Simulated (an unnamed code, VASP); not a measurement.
# Cross-check of YZr15O32 between VASP and the unnamed code

One calculation is typed for both programs; each brings its own data sets. How far apart do they land? The cell is taken from a series of runs on this material, whose earlier steps may have relaxed, scaled, displaced or heated it; both programs get it as it stands.

Program: the unnamed code. Level of theory: plane waves, with VASP 6.6.1 beside it; PBE0. Results are calculated unless marked as measured.

## Step 1: The starting structure

The cell holds 48 atoms: 15 Zr, 1 Y and 32 O. Cell: a = 8.880 Å, b = 8.880 Å, c = 8.880 Å, α = 107.4°, β = 110.7°, γ = 110.4°. It derives from ZrO2 (ZrO2 (Pca2_1)). Nearest the centre at fractional (0.269, 0.488, 0.149): O21 at 0.15 Å, Y16 at 2.01 Å, Zr14 at 2.14 Å, Zr1 at 2.15 Å, O19 at 2.60 Å, O25 at 2.73 Å, O26 at 2.75 Å, O36 at 2.77 Å. The cell carries charge −1.

As a file:

```xyz
48
Lattice="-5.2569 5.0501 5.0706 5.2569 -5.0501 5.0706 5.2569 5.0501 -5.0706" Properties=species:S:1:pos:R:3 pbc="T T T"
Zr    5.4217    3.6841   -1.2894
Zr    5.4277   -1.3448    3.7984
Zr    0.1556    3.7128    3.8216
Zr    5.4025    3.6938    3.7957
Zr    2.7877    1.3401   -1.2658
Zr    8.0458    1.3444   -1.2712
Zr    2.7894    6.3915   -1.2659
Zr   -0.1728    1.3537    1.2633
Zr    5.0788    1.3587    1.2666
Zr   -0.1826    6.3889    1.2667
Zr   -0.1705    1.3580    6.3365
Zr    2.4641    3.6991    1.2722
Zr    2.4530   -1.3557    6.3504
Zr   -2.8203    3.6951    6.3333
Zr    2.4572    3.7077    6.3381
Y     2.7534    1.3266    3.8131
O     1.1473    2.4030    2.4998
O     6.4741    2.3200    2.5334
O     1.2039    7.3167    2.5253
O     1.2133    2.3348    7.6198
O     1.8641   -0.4617    3.0149
O     7.2066   -0.3594    3.0844
O     1.9373    4.6976    3.0873
O     1.9084   -0.3536    8.1547
O     4.5519    5.3983   -1.9935
O     4.6027    0.2947    3.0176
O    -0.7012    5.4021    3.1145
O     4.5586    5.4126    3.0928
O     3.8355    2.7072   -2.5314
O     3.8314   -2.3554    2.5221
O    -1.4412    2.7055    2.5383
O     3.9002    2.7827    2.4900
O     0.6969   -0.3268    0.5252
O     5.9796   -0.3001    0.5300
O     0.7230    4.7201    0.5165
O     0.7173   -0.3184    5.5789
O     4.0268    2.7016   -0.0174
O     4.0444   -2.3328    5.0643
O    -1.2319    2.7082    5.0615
O     4.0586    2.7481    5.1072
O     3.3233    0.3359    0.5428
O     8.5801    0.3583    0.5494
O     3.3383    5.3940    0.5478
O     3.3629    0.3104    5.7372
O     1.4211    2.3318    0.0021
O     6.6654    2.3526   -0.0112
O     1.4035    7.3902   -0.0137
O     1.3427    2.3993    5.1260
```

## Step 2: unnamed code: single point, PBE0

The unnamed code runs on its PAW soft_1 files.

A single point takes one fixed geometry, so differences don't come from the geometry; what else differs is listed under the comparison.

Contents of input.yaml:

```yaml
crystal:
  checkpoint: "../qm1.hrelax.run"
  host: checkpoint
total_charge: -1
basis:
  ecutwfc: 420
  xc_grid: 2
hamiltonian:
  xc: pbe0
  pseudopotentials: { kind: paw, paw: { folder: soft_1 } }
kpoints:
  mp_grid: { grid: [1, 1, 1] }
scf:
  occupations: { method: fixed }
  max_iter: 60
output:
  forces: true
  charged_corrections:
    epsilon: [5.41, 5.73, 5.43]
    static_epsilon: [22.67, 29.02, 27.41]
    defect_position: [0.269322, 0.48787, 0.148592]
  eigenvalues: true
  eigenstates: { localisation: true }
  populations: true
checkpoint:
  read: "../qm1.hrelax.run"
  write: "../qm1.hyb.run"
  compress: false
  write_wavefunctions: true
  write_every: 100000
```

Command:

```
dft run input.yaml --threads 8 --pin off --max-ram 17899MiB --backend cpu --events-out ev --progress --plain --runs-dir out
```

Numbers of over 12 decimals in the logs are rounded to 6 here.

The program printed:

```text
crystal.checkpoint: the structure is that of <dir>, a `relax` run, at its step 5: its result, under pbe0 at a charge of -1 e; 48 atoms read, 0 with a starting moment; crystal.structure_sha256 for this input is
Engine: dft, aarch64-unknown-linux-gnu
Pseudopotentials: kind: paw
Pseudopotential: Zr, paw, valence charge 12, recommended cutoff 420 eV (normal), soft_1/Zr.paw
Pseudopotential: Y, paw, valence charge 11, recommended cutoff 420 eV (normal), soft_1/Y.paw
Pseudopotential: O, paw, valence charge 6, recommended cutoff 420 eV (normal), soft_1/O.paw
Functional definition: PBE0
  parameter a = 0.25
  parameter kappa = 0.804
  parameter beta = 0.066725
  exchange = (1 - a)*pbe_x(kappa = kappa, mu = beta*pi^2/3) + a*exact_x
  correlation = pbe_c(beta = beta)
davidson cushion auto → on  (no smearing: the cushion is to keep the highest requested band from converging to the state above it; pin scf.eigensolver.cushion to override)
Crystal: 48 atoms, lattice volume = 538.444 Å³
Basis set: ecut = 420 eV, 10501 PW (Γ), exchange–correlation on 120×120×120 points (8 copies of the dense FFT grid, shifted against one another)
Bands: 240, of which v1, the nominal top of the filled ones, is band 192 counted from 1 (191 counted from 0)
Symmetry: 1 space group operations
Space group: P1 (ITA 1), of the structure as read, at distance tolerance 8.1e-5 Å
k-points: 1
Non-local potential: Zr, projectors of the file, l = 0: 3, l = 1: 2, l = 2: 2, l = 3: 1
Non-local potential: Y, projectors of the file, l = 0: 3, l = 1: 2, l = 2: 2, l = 3: 1
Non-local potential: O, projectors of the file, l = 0: 2, l = 1: 2, l = 2: 1
PAW form: soft (Blöchl's): semilocal exchange-correlation on the pseudo side does not see the compensation charge
PAW frozen core: Zr, regenerated for the run's functional, and the local potential with it (the file was generated under x = pbe(κ = 0.804, μ = 0.219515), c = pbe(β = 0.066725))
PAW frozen core: Y, regenerated for the run's functional, and the local potential with it (the file was generated under x = pbe(κ = 0.804, μ = 0.219515), c = pbe(β = 0.066725))
PAW frozen core: O, regenerated for the run's functional, and the local potential with it (the file was generated under x = pbe(κ = 0.804, μ = 0.219515), c = pbe(β = 0.066725))
PAW one-centre angular grid: Zr, 590 points (default); XC on 64 Gauss nodes
PAW one-centre angular grid: Y, 590 points (default); XC on 64 Gauss nodes
PAW one-centre angular grid: O, 110 points (default); XC on 64 Gauss nodes
Initial density: read from a saved state, or passed on in memory by an earlier SCF of this step, an earlier step, the calling program or the single point that the run made first
Stability of the state it starts from, as read at its close in the unpolarized treatment: not read, because the functional holds exact exchange (a hybrid, or Hartree-Fock), whose exchange loop this test does not read (fock_operator)
Initial wavefunctions: those read from a saved state, or passed on in memory by an earlier step or the calling program
Functional: x = 0.75 pbe(κ = 0.804, μ = 0.219515) + 0.25 exact, c = pbe(β = 0.066725)
Exchange kernel: α = 0.2500, full range, Wigner–Seitz truncation, v(0) = 2294.8246 eV·Å³, q-mesh 1×1×1, nearest image of the exchange supercell L = 8.88 Å, pair-density grid 36×36×36, without the augmentation charges, whose exchange is taken in its separable form (sized by the pseudopotential files, 48×50×50 at the most)
Frozen-core exchange: fock
iter 1 solved again at ethr=1.00e-12 eV; its pass at ethr=1.00e-1 eV (dr2=2.17e-9 eV) is discarded
SCF iter   1: F=—  HF=-84868.813058 eV  |F-HF|=—  |Δ(HF+E_count)|=         —  Δρ=1.12e-6  dr2=3.26e-9  ethr=7.19e-12 (applied; sched 1.00e-12)  ⟨swp⟩=9.0  Hψ=1086  notcnv=0
preconditioner: auto → none  [insulator: Δε(μ)=6.458 eV  Ē_g=20.007 eV  n_scr=148 (ndim 8)  ℏωp=30.0 eV  f_vac=0.003]
SCF iter   2: F=-84868.813058 eV  HF=-84868.813058 eV  |F-HF|=7.28e-10  |Δ(HF+E_count)|=  7.28e-10  Δρ=5.55e-7  dr2=1.13e-9  ethr=4.76e-12 (applied; sched 1.00e-12)  ⟨swp⟩=2.0  Hψ=528  notcnv=0
SCF 1 converged in 2 iterations: F = -84868.813058 eV  dr2 = 1.13e-9
  Residual-converged pass: ⟨swp⟩=2.0  Hψ=387  notcnv=0  max |occ|·‖R‖ = 4.2e-6 eV (tolerance 6.7e-6 eV)  dr2=1.23e-9  dr2_onsite=4.94e-11  max |Δocc| = 0.0e0
  greatest PAW one-centre occupation: 0.999 electrons in one spin orbital (limit 2), on the Zr atom at site 10 (counted from 0), in its partial waves of l = 0
hybrid outer 1: dexx = +1.727e-9 eV, tail = 2.41e-9 eV
Initial density: handed on by an earlier stage of this run
Initial wavefunctions: those handed on with the density
Exchange kernel: α = 0.2500, full range, Wigner–Seitz truncation, v(0) = 2294.8246 eV·Å³, q-mesh 1×1×1, nearest image of the exchange supercell L = 8.88 Å, pair-density grid 36×36×36, without the augmentation charges, whose exchange is taken in its separable form (sized by the pseudopotential files, 48×50×50 at the most)
Frozen-core exchange: fock
SCF iter   1: F=—  HF=-84868.813058 eV  |F-HF|=—  |Δ(HF+E_count)|=         —  Δρ=8.24e-7  dr2=2.31e-9  ethr=3.21e-12 (applied; sched 3.14e-12)  ⟨swp⟩=9.0  Hψ=596  notcnv=0
SCF iter   2: F=-84868.813058 eV  HF=-84868.813058 eV  |F-HF|=8.00e-10  |Δ(HF+E_count)|=  4.51e-10  Δρ=4.46e-7  dr2=9.07e-10  ethr=4.76e-12 (applied; sched 1.00e-12)  ⟨swp⟩=2.0  Hψ=528  notcnv=0
SCF 2 converged in 2 iterations: F = -84868.813058 eV  dr2 = 9.07e-10
  Residual-converged pass: ⟨swp⟩=3.0  Hψ=577  notcnv=0  max |occ|·‖R‖ = 2.3e-7 eV (tolerance 2.7e-7 eV)  dr2=1.02e-9  dr2_onsite=3.70e-11  max |Δocc| = 0.0e0
hybrid outer 2: dexx = +2.510e-10 eV, tail = 1.89e-9 eV, Δε = 1.12e-5 eV (about 4.24e-5 eV left of the loop's levels), ΔF = 6.77e-5 eV/Å (tail 3.37e-4)
hybrid SCF converged: 2 outer / 4 inner (+0 warm-up), last move |dexx| = 2.51e-10 eV, tail = 1.89e-9 eV
Stability not checked: this state was not tested for a lower state beside it, because the functional holds exact exchange (a hybrid, or Hartree-Fock), whose exchange loop this test does not read (fock_operator; see scf.lower_state_search)
Free energy (F): -84868.813058 eV
Frozen-core exchange: fock
Harris-Foulkes:  -84868.813058 eV  (|F-HF|=8.00e-10)
Internal energy: -84868.813058 eV  (E = F + TS)
E sigma→0 (E₀):  -84868.813058 eV
Fermi energy:    9.786139 eV
--- Per-component energies (eV) ---
  E_band       = -2041.834273
  E_kinetic    = 10563.255865
  E_local      = -18305.787129  (includes V_loc(G=0)·N_el)
  E_nonlocal   = 2730.127694
  E_hartree    = 6328.236963
  E_xc         = -3742.559194
  E_vxc        = -4589.098808  (∫ρ·V_xc dr)
  E_exx        = -1294.221599  (= α·E_x^exact, valence–valence)
  E_paw        = -52317.901339  (= ΣΔE_a)
  E_vpaw       = -2508.386934  (= ΣTr[D̂ρ^β])
  E_aug_tail   = 0.024368  (compensation charges beyond the density's cutoff)
  E_ewald      = -28823.082060
  E_core_change = -6.906628  (= ΣΔE_core)
  E_smearing   = -0.000000  (= −TS)
  E_closure    = 0.000001  (closes the sum)
  E_deformation_potential = -21.205469  (in the stress; not in F)
  Σ components = -84868.813058   (vs F -84868.813058, Δ=-1.46e-11)
--- Forces (eV/Å), atoms counted from 1 ---
  atom   1  Zr     0.00339607    -0.00433332    -0.00130791
  atom   2  Zr     0.00194459    -0.00135446     0.00064112
  atom   3  Zr    -0.00155341    -0.00028332     0.00333269
  atom   4  Zr    -0.00252500    -0.00297266    -0.00320025
  atom   5  Zr     0.00227400    -0.00157536     0.00101480
  atom   6  Zr     0.00023244    -0.00033918    -0.00142229
  atom   7  Zr     0.00263975     0.00121163     0.00091433
  atom   8  Y      0.00555372     0.00447223    -0.00693487
  atom   9  Zr     0.00223025    -0.00247685    -0.00148541
  atom  10  Zr    -0.00182542     0.00033133    -0.00182601
  atom  11  Zr     0.00195103    -0.00000595     0.00314232
  atom  12  Zr    -0.00438766     0.00030255    -0.00146710
  atom  13  Zr     0.00218044     0.00261086     0.00136939
  atom  14  Zr    -0.00185465    -0.00242845     0.00323405
  atom  15  Zr     0.00003755     0.00474899     0.00453712
  atom  16  Zr    -0.00056506    -0.00042988    -0.00009304
  atom  17  O     -0.00337585    -0.00062789    -0.00067167
  atom  18  O      0.00013409     0.00098528    -0.00124968
  atom  19  O     -0.00120279     0.00064785    -0.00034507
  atom  20  O      0.00054214     0.00214708    -0.00180919
  atom  21  O     -0.00465549    -0.00449598     0.00314036
  atom  22  O     -0.00287314    -0.00180632     0.00275477
  atom  23  O      0.00119071     0.00071565     0.00005796
  atom  24  O      0.00120652     0.00013321    -0.00421417
[...]
atom  41  O      0.00103942     0.00321845    -0.00266624
  atom  42  O     -0.00200705     0.00097088    -0.00168941
  atom  43  O      0.00080773    -0.00203313     0.00124397
  atom  44  O     -0.00384930    -0.00137438    -0.00004174
  atom  45  O      0.00172377     0.00128431     0.00018537
  atom  46  O     -0.00056951     0.00341872     0.00040589
  atom  47  O      0.00101383    -0.00146117     0.00006752
  atom  48  O      0.00208245    -0.00310631    -0.00059064
  max |Σ_I F_I| component: 9.31e-5 eV/Å
--- Charged-cell corrections in eV (Makov–Payne, q = -1.000 e, ε = [5.410, 5.730, 5.430] of the electrons, [22.670, 29.020, 27.410] with the ions) ---
  F (periodic)     = -84868.813058  (uncorrected; the corrections below are reported, never added to it)
  E_corr1          = +0.462946  (monopole, q²α_M/2ε̄L, of the cell on which ε is isotropic)
  F Makov-Payne    = n/a  (the rows are of the electrons' constant alone; dft place-levels tells what screens the charge)
  no potential alignment in this run, which stands beside a crystal: run the host's input off dft write-host-input, and read the two finished runs by dft place-levels (neither reads a slab, a wire or a sheet, whose cell leaves a vacuum)
--- Band table (eV) ---
  k-point 0: bands = [... 188 lower, 9.4050, 9.5390, 9.6766, 9.7861, 16.2446, 16.2864, 16.4324, 16.4951, ... 44 higher]
--- Löwdin populations: 48 sites ---
  site symbol       q [e]
     0     Zr     10.4200
     1     Zr     10.4301
     2     Zr     10.4188
     3     Zr     10.4214
     4     Zr     10.4163
     5     Zr     10.4186
     6     Zr     10.4192
     7      Y      9.8854
     8     Zr     10.4192
     9     Zr     10.4220
    10     Zr     10.4293
    11     Zr     10.4180
    12     Zr     10.4168
    13     Zr     10.4305
    14     Zr     10.4274
    15     Zr     10.4165
    16      O      6.7335
    17      O      6.7536
    18      O      6.7517
    19      O      6.7527
    20      O      6.7326
    21      O      6.7527
    22      O      6.7539
    23      O      6.7586
[...]
40      O      6.7571
    41      O      6.7574
    42      O      6.7579
    43      O      6.7347
    44      O      6.7546
    45      O      6.7545
    46      O      6.7539
    47      O      6.7323
  spilling = 0.004533 (of n_electrons = 384.000000)
```

Run time: 19 s. Hardware: 8 threads of Arm Neoverse V1, shared host; peak memory 1.3 GiB.

(Part 1 of 2 ends here.)

[Lines on the potential files, build, host, timing and source positions are cut from VASP's logs without a mark.]

[Logs are printed without paths, hosts, clocks, repeated set-up lines and the standing remarks that a program may print on its own settings, such as how far it seeks lower states.]

[Hosts, paths, dates, database ids (printed as entryN), source tags and the programs' standing remarks are cut or masked in the printed files.]

[VASP runs that did not converge can be left out without a line of their own.]
